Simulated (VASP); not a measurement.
# MgTl (Cmmm) in VASP: notebook, part 2 of 2

VASP 6.6.1. Earlier steps stand in the parts before.

### Step 3. Single point, PBEsol (strain -0.0750 x Voigt [0, 0, 0, 0, 0, 1])

Contents of INCAR:

```
ALGO     = Normal         # electronic algorithm
EDIFF    = 1E-6           # SCF threshold, eV
ENCUT    = 520            # plane-wave cutoff, eV
GGA      = PS             # functional
ISIF     = 2              # what is computed and relaxed
ISMEAR   = 0              # smearing method
LASPH    = True           # aspherical terms in the spheres
LCHARG   = True           # write CHGCAR
LELF     = True           # ELF
LREAL    = False          # projectors in reciprocal space
LVHAR    = True         
LWAVE    = False          # write WAVECAR
NBANDS   = 14             # bands
NELM     = 100            # most SCF steps
PREC     = Accurate       # precision mode
SIGMA    = 0.15           # smearing width, eV
```

Contents of KPOINTS:

```
k-points
0
Gamma
  14 14 14
```

Contents of POSCAR:

```
MgTl
1.0
    3.6350000000     -0.1363125000      0.0000000000
   -0.1363125000      3.6350000000      0.0000000000
    0.0000000000      0.0000000000      3.6350000000
Mg Tl
1 1
Direct
    0.0000000000      0.0000000000      0.0000000000
    0.5000000000      0.5000000000      0.5000000000
```

Potentials or basis: VASP PAW PBE potentials, release 64 (Mg, Tl_d).

Started as:

```bash
$ cat potpaw_PBE.64/Mg/POTCAR potpaw_PBE.64/Tl_d/POTCAR > POTCAR
$ mpirun -np 1 vasp_std > vasp.out
```

OUTCAR:

```text
EDIFF = 1E-6
   ENCUT = 520
   GGA = PS
   ISIF = 2
   ISMEAR = 0
   LASPH = True
   LREAL = False
   NELM = 100
   PREC = Accurate

 ion  position               nearest neighbor table
   1  0.000  0.000  0.000-   2 3.07   2 3.07   2 3.07   2 3.07   2 3.23   2 3.23   2 3.23   2 3.23

   2  0.500  0.500  0.500-   1 3.07   1 3.07   1 3.07   1 3.07   1 3.23   1 3.23   1 3.23   1 3.23

  LATTYP: Found a base centered orthorhombic cell.
 ALAT       =     4.9478913130
 B/A-ratio  =     1.0779220779
 C/A-ratio  =     0.7346563960

  Lattice vectors:

 A1 = (   3.6350000000,  -0.1363125000,   0.0000000000)
 A2 = (  -0.1363125000,   3.6350000000,   0.0000000000)
 A3 = (   0.0000000000,   0.0000000000,   3.6350000000)

Analysis of symmetry for initial positions (statically):
=====================================================================
 Subroutine PRICEL returns:
 Original cell was already a primitive cell.

 Routine SETGRP: Setting up the symmetry group for a
 base centered orthorhombic supercell.

 Subroutine GETGRP returns: Found  8 space group operations
 (whereof  8 operations were pure point group operations)
 out of a pool of  8 trial point group operations.

[... 169 lines left out ...]
 k-point     1 :       0.0000    0.0000    0.0000
  band No.  band energies     occupation
      1      -6.2823      2.00000
      2      -6.2758      2.00000
      3      -5.9553      2.00000
      4      -5.9324      2.00000
      5      -5.9042      2.00000
      6      -4.1373      2.00000
      7       7.6868      0.00000
      8       7.8864      0.00000
      9       8.1899      0.00000
     10       8.9411      0.00000
     11      10.7539      0.00000
     12      10.7891      0.00000
     13      17.6784      0.00000
     14      19.1301      0.00000
[... 377 lines left out ...]
      1      -6.2240      2.00000
      2      -6.0826      2.00000
      3      -6.0360      2.00000
      4      -6.0149      2.00000
      5      -5.9379      2.00000
      6      -2.8914      2.00000
      7       3.0372      2.00000
      8       6.2831      0.00000
      9       9.2653      0.00000
     10      10.9628      0.00000
     11      12.9564      0.00000
     12      14.0072      0.00000
     13      14.5722      0.00000
     14      15.7837      0.00000

 [... further k-points ...]
[... 5 lines left out ...]
  --------------------------------------------------------------------------------------
  -------------------------------------------------------------------------------------
  Total       -0.1556362     -0.1556362     -0.2019450      0.1944349      0.0000000      0.0000000
  in kB       -5.1989927     -5.1989927     -6.7459259      6.4950531      0.0000000      0.0000000
  external PRESSURE =      -5.7146371 kB  Pullay stress =       0.0000000 kB

 VOLUME and BASIS-vectors are now :
 -----------------------------------------------------------------------------
  energy-cutoff  :      520.00
  volume of cell :       47.96
      direct lattice vectors                 reciprocal lattice vectors
     3.635000000 -0.136312500  0.000000000     0.275490572  0.010330896  0.000000000
    -0.136312500  3.635000000  0.000000000     0.010330896  0.275490572  0.000000000
     0.000000000  0.000000000  3.635000000     0.000000000  0.000000000  0.275103164

 POSITION                                       TOTAL-FORCE (eV/Angst)
 -----------------------------------------------------------------------------------
      0.00000      0.00000      0.00000        -0.000000     -0.000000      0.000000
      1.74934      1.74934      1.81750         0.000000      0.000000      0.000000
 -----------------------------------------------------------------------------------
    total drift:                                0.000000      0.000000      0.000000

  FREE ENERGIE OF THE ION-ELECTRON SYSTEM (eV)
  ---------------------------------------------------
  free  energy   TOTEN  =        -4.5242146612 eV

  energy  without entropy=       -4.5161907119  energy(sigma->0) =       -4.52020269
```

stdout:

```text
POSCAR found type information on POSCAR MgTl
 POSCAR found :  2 types and       2 ions
 scaLAPACK will be used
 -----------------------------------------------------------------------------
|                                                                             |
|                                                                             |
|     You enforced a specific xc type in the INCAR file but a different       |
|     I HOPE YOU KNOW WHAT YOU ARE DOING!                                     |
|                                                                             |
 -----------------------------------------------------------------------------

 LDA part: xc-table for (Slater+PW92), standard interpolation
 POSCAR, INCAR and KPOINTS ok, starting setup
 FFT: planning ... GRIDC
 FFT: planning ... GRID_SOFT
 FFT: planning ... GRID
 WAVECAR not read
 entering main loop
```

It took 2.9 min on 1 thread of Intel Xeon Platinum 8375C at 2.90GHz (Ice Lake), shared host; peak memory 0.43 GiB.

Results:

```yaml
Free_energy: -4.5242 eV
Pressure: -0.6 GPa
Band_gap_on_the_k_mesh: zero (an odd number of electrons rules out a gap without spin polarisation)
```

Stress tensor (GPa, compression positive):
```
-0.52  0.65  0.00
 0.65 -0.52  0.00
 0.00  0.00 -0.67
```

Levels at points of the mesh, in eV from the Fermi level:
```
           k point  band 4  band 5  band 6  band 7  band 8  band 9  band 10  band 11  band 12  band 13
(0.00, 0.00, 0.00)  -11.41  -11.38   -9.61    2.21    2.41    2.72     3.47     5.28     5.31    12.20
(0.50, 0.00, 0.00)  -11.48  -11.39   -7.39   -4.88    4.39    4.65     5.69     6.23     7.11     7.30
(0.50, 0.50, 0.00)  -11.50  -11.21   -5.55   -2.85   -2.28   -0.14     6.96     8.43     8.46     9.03
(0.00, 0.00, 0.50)  -11.49  -11.39   -7.39   -4.89    4.42    4.96     6.01     6.08     7.04     7.24
(0.50, 0.00, 0.50)  -11.51  -11.21   -5.49   -2.59   -2.58   -0.23     6.85     7.63     9.18     9.35
(0.50, 0.50, 0.50)  -11.20  -11.20   -3.73   -0.54   -0.40    0.00     1.75     2.18     2.33     2.44
```

Caveat: the cell differs from its parent crystal (strain -0.0750 x Voigt [0, 0, 0, 0, 0, 1]); the PAW data sets were made with another functional, which shifts forces and pressure a little; spin-orbit coupling is left out, which moves the levels of the heavy elements.

### Step 4. Single point, PBEsol (strain -0.1500 x Voigt [0, 0, 0, 0, 0, 1])

Contents of INCAR:

```
PREC     = Accurate       # precision mode
ENCUT    = 520            # plane-wave cutoff, eV
EDIFF    = 1E-6           # SCF threshold, eV
ISMEAR   = 0              # smearing method
SIGMA    = 0.15           # smearing width, eV
LREAL    = False          # projectors in reciprocal space
LASPH    = True           # aspherical terms in the spheres
NELM     = 100            # most SCF steps
ALGO     = Normal         # electronic algorithm
ISIF     = 2              # what is computed and relaxed
LWAVE    = False          # write WAVECAR
LCHARG   = False          # write CHGCAR
GGA      = PS             # functional
NBANDS   = 14             # bands
```

Contents of KPOINTS:

```
regular mesh
0
Gamma
  14 14 14
```

Contents of POSCAR:

```
MgTl
1.0
    3.6350000000     -0.2726250000      0.0000000000
   -0.2726250000      3.6350000000      0.0000000000
    0.0000000000      0.0000000000      3.6350000000
Mg Tl
1 1
Direct
    0.0000000000      0.0000000000      0.0000000000
    0.5000000000      0.5000000000      0.5000000000
```

Started as:

```bash
$ cat potpaw_PBE.64/Mg/POTCAR potpaw_PBE.64/Tl_d/POTCAR > POTCAR
$ mpirun -np 1 vasp_std > vasp.out
```

It took 2.6 min on 1 thread of Intel Xeon Platinum 8375C at 2.90GHz (Ice Lake), shared host; peak memory 0.43 GiB.

The run converged. Its results:

| Property | Result |
| --- | --- |
| Free energy | -4.4991 eV |
| Pressure | 0.0 GPa |
| Band gap on the k mesh | zero (an odd number of electrons rules out a gap without spin polarisation) |

Stress tensor (GPa, compression positive):
```
 0.06  1.65  0.00
 1.65  0.06  0.00
 0.00  0.00 -0.09
```

Levels at points of the mesh, in eV from the Fermi level:
```csv
k point,band 6,band 7,band 8,band 9,band 10,band 11
"(0.00, 0.00, 0.00)",-9.63,2.10,2.39,3.10,3.59,5.33
"(0.50, 0.00, 0.00)",-7.38,-4.86,3.89,4.64,5.22,6.50
"(0.50, 0.50, 0.00)",-5.72,-3.07,-1.93,0.18,6.51,8.19
"(0.00, 0.00, 0.50)",-7.42,-4.91,4.28,5.36,6.21,6.22
"(0.50, 0.00, 0.50)",-5.49,-2.58,-2.57,-0.16,6.24,6.99
"(0.50, 0.50, 0.50)",-3.89,-0.75,-0.67,0.34,1.49,2.49
```

Caveat: the cell differs from its parent crystal (strain -0.1500 x Voigt [0, 0, 0, 0, 0, 1]); the PAW data sets were made with another functional, which shifts forces and pressure a little; spin-orbit coupling is left out, which moves the levels of the heavy elements.

### Step 5. Overview

| cell | gap on the mesh (eV) | pressure (GPa) |
| --- | --- | --- |
| a = 3.636, b = 3.636, c = 3.635 Å, angles 90.0, 90.0, 87.9°, 2 atoms | none | -0.7 |
| a = 3.638, b = 3.638, c = 3.635 Å, angles 90.0, 90.0, 94.3°, 2 atoms | none | -0.6 |
| a = 3.645, b = 3.645, c = 3.635 Å, angles 90.0, 90.0, 98.6°, 2 atoms | none | 0.0 |

Alike in all rows: task single point; level PBEsol; potentials or basis VASP PAW PBE potentials, release 64 (Mg, Tl_d); no spin polarisation; k mesh 14 × 14 × 14; cutoff (eV) 520; smearing gaussian 0.15 eV.

Caveats: the PAW data sets were made with another functional, which shifts forces and pressure a little; spin-orbit coupling is left out, which moves the levels of the heavy elements.

Total energies depend on the potentials used, so only differences within one code and one set of settings carry meaning.
